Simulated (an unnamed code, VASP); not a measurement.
# WS2 in two plane-wave programs

Wanted: the spread between two codes on one cell, functional and k mesh. The cell is taken from a series of runs on this material, whose earlier steps may have relaxed, scaled, displaced or heated it; both programs get it as it stands.

Method: plane waves, with VASP 6.6.1 beside it; LDA, in the unnamed code.

### Step 1. Set-up

Symmetry: P6_3/mmc, No. 194, hexagonal system. The conventional cell has a = 3.127 Å, b = 3.127 Å, c = 12.169 Å, α = 90.00°, β = 90.00°, γ = 120.00°. W has 6 S at 2.39 Å nearest. Nearest to S lie 3 W at 2.39 Å. Farther neighbours and most contacts between anions are not listed.

### Step 2. The unnamed code: zone-centre phonons, LDA

The unnamed code runs on its default PAW (the set named soft_2) files.

Second derivatives magnify differences that forces hide, and they need a tight electronic threshold.

The input, input.yaml:

```yaml
crystal:
  lattice:
    - [3.126634668, 0.0, 0.0]
    - [-1.563317334, 2.7077450509, 0.0]
    - [0.0, 0.0, 12.1689513973]
  atoms:
    - { symbol: W, position: [0.3333333333, 0.6666666667, 0.25] }
    - { symbol: W, position: [0.6666666667, 0.3333333333, 0.75] }
    - { symbol: S, position: [0.3333333333, 0.6666666667, 0.6213650972] }
    - { symbol: S, position: [0.6666666667, 0.3333333333, 0.1213650972] }
    - { symbol: S, position: [0.3333333333, 0.6666666667, 0.8786349028] }
    - { symbol: S, position: [0.6666666667, 0.3333333333, 0.3786349028] }
kpoints:
  mp_grid: { grid: [6, 6, 2] }
hamiltonian:
  xc: lda
scf:
  occupations: { method: fixed }
output:
  eigenvalues: true
basis:
  ecutwfc: 260.0
phonons:
  method: dfpt
  dielectric: true
  rigid_motions: translations
```

Launch:

```
$ dft run input.yaml --threads 8 --pin off --max-ram 14336MiB --backend cpu --events-out ev --progress --plain --runs-dir out
```

Numbers of over 12 decimals in the logs are rounded to 6 here.

The log of the run:

```text
Warning: basis.ecutwfc = 260 eV is below the records' recommended 420 eV, and the density's cutoff is lower with it unless basis.ecutrho_ratio is high enough to keep the records' density cutoff: compare with a run at a higher cutoff
Engine: dft, aarch64-unknown-linux-gnu
Pseudopotentials: kind: paw
Pseudopotential: W, paw, valence charge 14, recommended cutoff 420 eV (normal), W.paw
Pseudopotential: S, paw, valence charge 6, recommended cutoff 420 eV (normal), S.paw
Functional definition: SPW92
  exchange = slater_x
  correlation = pw_c
Crystal: 6 atoms, lattice volume = 103.024 Å³
Basis set: ecut = 260 eV, 937 PW (Γ), exchange–correlation on 36×36×128 points (8 copies of the dense FFT grid, shifted against one another)
Bands: 32, of which v1, the nominal top of the filled ones, is band 26 counted from 1 (25 counted from 0)
Symmetry: 24 space group operations
k-points: 26 of 72 (irreducible under 2 space group operations, time reversal used)
Non-local potential: W, projectors of the file, l = 0: 3, l = 1: 2, l = 2: 2, l = 3: 1
Non-local potential: S, projectors of the file, l = 0: 2, l = 1: 2, l = 2: 2
PAW form: soft (Blöchl's): semilocal exchange-correlation on the pseudo side does not see the compensation charge
PAW frozen core: W, regenerated for the run's functional, and the local potential with it (the file was generated under x = pbe(κ = 0.804, μ = 0.219515), c = pbe(β = 0.066725))
PAW frozen core: S, regenerated for the run's functional, and the local potential with it (the file was generated under x = pbe(κ = 0.804, μ = 0.219515), c = pbe(β = 0.066725))
PAW one-centre angular grid: W, 590 points (default); XC on 64 Gauss nodes
PAW one-centre angular grid: S, 110 points (default); XC on 64 Gauss nodes
Initial density: superposition of atomic densities (neutral atoms: chi_scale 0, normalization atom), corrected by the library's trained network
Initial wavefunctions: pseudopotential atomic-orbital guess
Functional: x = slater, c = lda
SCF iter   1: F=—  HF=-23742.402172 eV  |F-HF|=—  |Δ(HF+E_count)|=         —  Δρ=1.30e-2  dr2=1.29e-1  ethr=1.77e-3  ⟨swp⟩=5.0  Hψ=3292  notcnv=0  defer=81
preconditioner: auto → Resta (q_TF=auto, 2.434 Å⁻¹)  ε∞=7.7  [insulator: Δε(μ)=0.840 eV  Ē_g=8.479 eV  n_scr=26 (ndim 8)  ℏωp=22.0 eV  f_vac=0.011  ε∞_Penn≈7.7]
SCF iter   2: F=—  HF=-23742.377100 eV  |F-HF|=—  |Δ(HF+E_count)|=   2.51e-2  Δρ=6.08e-3  dr2=1.37e-2  ethr=2.48e-4  ⟨swp⟩=2.0  Hψ=1104  notcnv=0  defer=102
SCF iter   3: F=—  HF=-23742.373857 eV  |F-HF|=—  |Δ(HF+E_count)|=   3.24e-3  Δρ=2.61e-3  dr2=3.05e-3  ethr=2.64e-5  ⟨swp⟩=3.0  Hψ=1524  notcnv=0  defer=102
SCF iter   4: F=—  HF=-23742.373174 eV  |F-HF|=—  |Δ(HF+E_count)|=   6.83e-4  Δρ=2.55e-4  dr2=1.77e-4  ethr=5.86e-6  ⟨swp⟩=3.0  Hψ=1522  notcnv=0  defer=102
SCF iter   5: F=—  HF=-23742.373154 eV  |F-HF|=—  |Δ(HF+E_count)|=   1.95e-5  Δρ=5.47e-5  dr2=3.09e-6  ethr=3.40e-7  ⟨swp⟩=2.0  Hψ=1121  notcnv=0  defer=42
SCF iter   6: F=—  HF=-23742.373153 eV  |F-HF|=—  |Δ(HF+E_count)|=   1.43e-6  Δρ=9.07e-6  dr2=1.28e-7  ethr=5.93e-9  ⟨swp⟩=2.1  Hψ=1128  notcnv=0  defer=39
SCF iter   7: F=—  HF=-23742.373153 eV  |F-HF|=—  |Δ(HF+E_count)|=   2.65e-8  Δρ=2.13e-6  dr2=4.44e-9  ethr=2.45e-10  ⟨swp⟩=2.0  Hψ=1222  notcnv=0  defer=39
SCF iter   8: F=—  HF=-23742.373153 eV  |F-HF|=—  |Δ(HF+E_count)|=   2.56e-9  Δρ=3.99e-7  dr2=1.99e-10  ethr=8.54e-12  ⟨swp⟩=2.2  Hψ=1138  notcnv=0  defer=39
SCF iter   9: F=-23742.373153 eV  HF=-23742.373153 eV  |F-HF|=0.00e0  |Δ(HF+E_count)|=  9.82e-11  Δρ=7.24e-8  dr2=7.01e-12  ethr=1.00e-12  ⟨swp⟩=12.1  Hψ=4890  notcnv=0
SCF 1 converged in 9 iterations: F = -23742.373153 eV  dr2 = 7.01e-12
  greatest PAW one-centre occupation: 1.000 electrons in one spin orbital (limit 2), on the W atom at site 1 (counted from 0), in its partial waves of l = 1
DFPT response loops at Γ: preconditioner auto → Resta (q_TF=auto, 2.434 Å⁻¹)  ε∞=8.4 (no band partly filled); β = 1.00, the filter's whole step (`scf.mixing.beta` (0.50) is not read by the response loops at its default; to damp them type it under 1.00, their step now; it binds the ground state too); Broyden in place of MSR1
── the response to a field inside a basis, on 12×12×4 k-points: an SCF that follows is theirs, and a resumed run solves both again ──
Bands: 27, of which v1, the nominal top of the filled ones, is band 26 counted from 1 (25 counted from 0)
k-points: 84 of 576 (irreducible under 8 space group operations)
Initial density: handed on by an earlier stage of this run
Initial wavefunctions: pseudopotential atomic-orbital guess (no wavefunctions were taken with the density)
Eigensolver: Dense (84 Hₖ)
SCF iter   1: F=—  HF=-23742.874842 eV  |F-HF|=—  |Δ(HF+E_count)|=         —  Δρ=6.60e-3  dr2=1.71e-2  ethr=1.00e-1
preconditioner: auto → Resta (q_TF=auto, 2.434 Å⁻¹)  ε∞=9.0  [insulator: Δε(μ)=0.979 eV  Ē_g=7.748 eV  n_scr=26 (ndim 8)  ℏωp=22.0 eV  f_vac=0.008  ε∞_Penn≈9.0]
SCF iter   2: F=—  HF=-23742.868922 eV  |F-HF|=—  |Δ(HF+E_count)|=   5.92e-3  Δρ=3.27e-3  dr2=3.17e-3  ethr=3.29e-5
SCF iter   3: F=—  HF=-23742.867465 eV  |F-HF|=—  |Δ(HF+E_count)|=   1.46e-3  Δρ=6.75e-4  dr2=3.43e-4  ethr=6.09e-6
SCF iter   4: F=—  HF=-23742.867377 eV  |F-HF|=—  |Δ(HF+E_count)|=   8.81e-5  Δρ=1.04e-4  dr2=4.39e-6  ethr=6.59e-7
SCF iter   5: F=-23742.867375 eV  HF=-23742.867375 eV  |F-HF|=1.09e-8  |Δ(HF+E_count)|=   1.67e-6  Δρ=8.34e-6  dr2=6.61e-8  ethr=8.44e-9
SCF 1 converged in 5 iterations: F = -23742.867375 eV  dr2 = 6.61e-8
  greatest PAW one-centre occupation: 1.000 electrons in one spin orbital (limit 2), on the W atom at site 0 (counted from 0), in its partial waves of l = 0
DFPT response loops at Γ: preconditioner auto → Resta (q_TF=auto, 2.434 Å⁻¹)  ε∞=7.8 (no band partly filled); β = 1.00, the filter's whole step (`scf.mixing.beta` (0.50) is not read by the response loops at its default; to damp them type it under 1.00, their step now; it binds the ground state too); Broyden in place of MSR1
WARN: field response: ε∞ stands inside a basis, on 12×12×4 points; the force constants stand on the 6×6×2 k-mesh, whose period is 10.01 times the interband length at k = (0.3333, 0.3333, 0.0000), direct gap 1.883 eV, under 14: take them and everything formed from them as unconverged, and compare with a denser kpoints.mp_grid
SCF converged after 9 iterations
Free energy (F): -23742.373153 eV
Harris-Foulkes:  -23742.373153 eV  (|F-HF|=0.00e0)
Internal energy: -23742.373153 eV  (E = F + TS)
E sigma→0 (E₀):  -23742.373153 eV
Fermi energy:    12.043167 eV
--- Per-component energies (eV) ---
  E_band       = -360.436284
  E_kinetic    = 1339.787489
  E_local      = -3419.978441  (includes V_loc(G=0)·N_el)
  E_nonlocal   = 128.715784
  E_hartree    = 1353.625525
  E_xc         = -919.444208
  E_vxc        = -834.614018  (∫ρ·V_xc dr)
  E_paw        = -18893.496515  (= ΣΔE_a)
  E_vpaw       = -281.596977  (= ΣTr[D̂ρ^β])
  E_aug_tail   = -0.001229  (compensation charges beyond the density's cutoff)
  E_ewald      = -3332.760654
  E_core_change = 1.179096  (= ΣΔE_core)
  E_smearing   = -0.000000  (= −TS)
  E_closure    = -0.000000  (closes the sum)
  Σ components = -23742.373153   (vs F -23742.373153, Δ=0.00e0)
--- Band table (eV; the first three rows and the last of 26) ---
  k-point 0: bands = [... 22 lower, 9.8169, 10.6010, 10.6440, 12.0432, 14.3663, 14.3663, 14.3811, 14.3811, ... 2 higher]
  k-point 1: bands = [... 22 lower, 9.7864, 9.7864, 11.7109, 11.7109, 14.3550, 14.3550, 14.3550, 14.3550, ... 2 higher]
  k-point 2: bands = [... 22 lower, 9.6845, 10.6417, 10.6418, 11.1478, 13.5740, 14.0452, 14.1874, 14.3003, ... 2 higher]
  k-point 25: bands = [... 22 lower, 9.2918, 9.2918, 10.7237, 10.7237, 13.9161, 13.9161, 14.7160, 14.7160, ... 2 higher]
--- Phonons (Γ-DFPT): 4 representative perturbations + reference, on 26 of 72 k-points (Σ response iterations 12) ---
  k mesh reduced under 2 symmetry operations, with k and −k counted as one. Each operation leaves every solved perturbation unchanged. A smaller set is not considered because the run solves the response to a homogeneous field
  ASR residual: 2.220e-5 → 0.000e0 eV/Å²; symmetrization residual: 5.861e-6 eV/Å²
  ASR residual per site (eV/Å²): 7.73e-6 7.73e-6 2.22e-5 2.22e-5 2.22e-5 2.22e-5
  Γ frequencies (cm⁻¹): 0.00 0.00 0.00 28.34 28.34 44.83 295.30 295.30 297.79 297.79 355.21 355.21 355.33 355.33 416.91 420.97 435.13 438.70
  ε∞ (high-frequency dielectric tensor):
       14.053556     0.000000     0.000000
        0.000000    14.053556     0.000000
        0.000000     0.000000     6.793422
  ε⁰ (static dielectric tensor: ions relaxed, cell fixed):
       14.128921    -0.000000    -0.000000
       -0.000000    14.128921    -0.000000
       -0.000000    -0.000000     6.830124
  ε⁰ − ε∞ (ionic part):
        0.075365    -0.000000    -0.000000
       -0.000000     0.075365    -0.000000
       -0.000000    -0.000000     0.036702
  softest optical mode at Γ: 28.34 cm⁻¹; the repairs (sum rule, projections) moved no ω² at Γ by more than (1.04 cm⁻¹)²
  Born effective charges Z* (e; rows j = field, columns β = displacement):
    site 0:
        -0.68792    0.00000    0.00000
         0.00000   -0.68792    0.00000
        -0.00000    0.00000   -0.58807
    site 1:
        -0.68792    0.00000    0.00000
        -0.00000   -0.68792    0.00000
        -0.00000    0.00000   -0.58807
    site 2:
         0.34396   -0.00000   -0.00000
         0.00000    0.34396   -0.00000
        -0.00000   -0.00000    0.29403
    site 3:
         0.34396    0.00000   -0.00000
         0.00000    0.34396    0.00000
         0.00000    0.00000    0.29403
    site 4:
         0.34396   -0.00000    0.00000
         0.00000    0.34396    0.00000
         0.00000    0.00000    0.29403
    site 5:
[...]
Z* charge neutrality: 2.930e-2 e pre-enforcement
  solved inside a basis spanned on kpoints, on 12×12×4 k-points, its susceptibility summed on 14×14×4: ε∞ is read to err by 5.2e-2, Z* by 2.7e-2 e (field_mesh: kpoints solves on kpoints); Z* is corrected for what the basis lacks
  optical modes at Γ without the LO–TO term, one row a degenerate level:
      ω (cm⁻¹)  modes    IR ((D/Å)²/amu)
[...]
optical modes at Γ + LO–TO along q̂ = [1.0000, 0.0000, 0.0000]:
      ω (cm⁻¹)  modes    IR ((D/Å)²/amu)
[...]
optical modes at Γ + LO–TO along q̂ = [0.0000, 1.0000, 0.0000]:
      ω (cm⁻¹)  modes    IR ((D/Å)²/amu)
[...]
optical modes at Γ + LO–TO along q̂ = [0.0000, 0.0000, 1.0000]:
      ω (cm⁻¹)  modes    IR ((D/Å)²/amu)
[...]
295.30      2             0.0000
        297.79      2             0.0000
        355.21      2             0.9186
        355.33      2             0.0000
        416.91      1             0.0000
        420.97      1             0.0000
        436.30      1             0.3357
        438.70      1             0.0000
```

Elapsed: 17 s, on 8 threads of Arm Neoverse V2, shared host; peak memory 1 GiB.

In the SCF lines HF is the Harris–Foulkes energy and dr2 the Hartree energy of the density residual, in eV; the loop may stop once dr2 is under the threshold and the program's other checks hold. Hψ counts applications of the Hamiltonian.

(Part 1 of 3 ends here.)

[Lines on the potential files, build, host, timing and source positions are cut from VASP's logs without a mark.]

[Logs are printed without paths, hosts, clocks, repeated set-up lines and the standing remarks that a program may print on its own settings, such as how far it seeks lower states.]

[Hosts, paths, dates, database ids (printed as entryN), source tags and the programs' standing remarks are cut or masked in the printed files.]

[VASP runs that did not converge can be left out without a line of their own.]
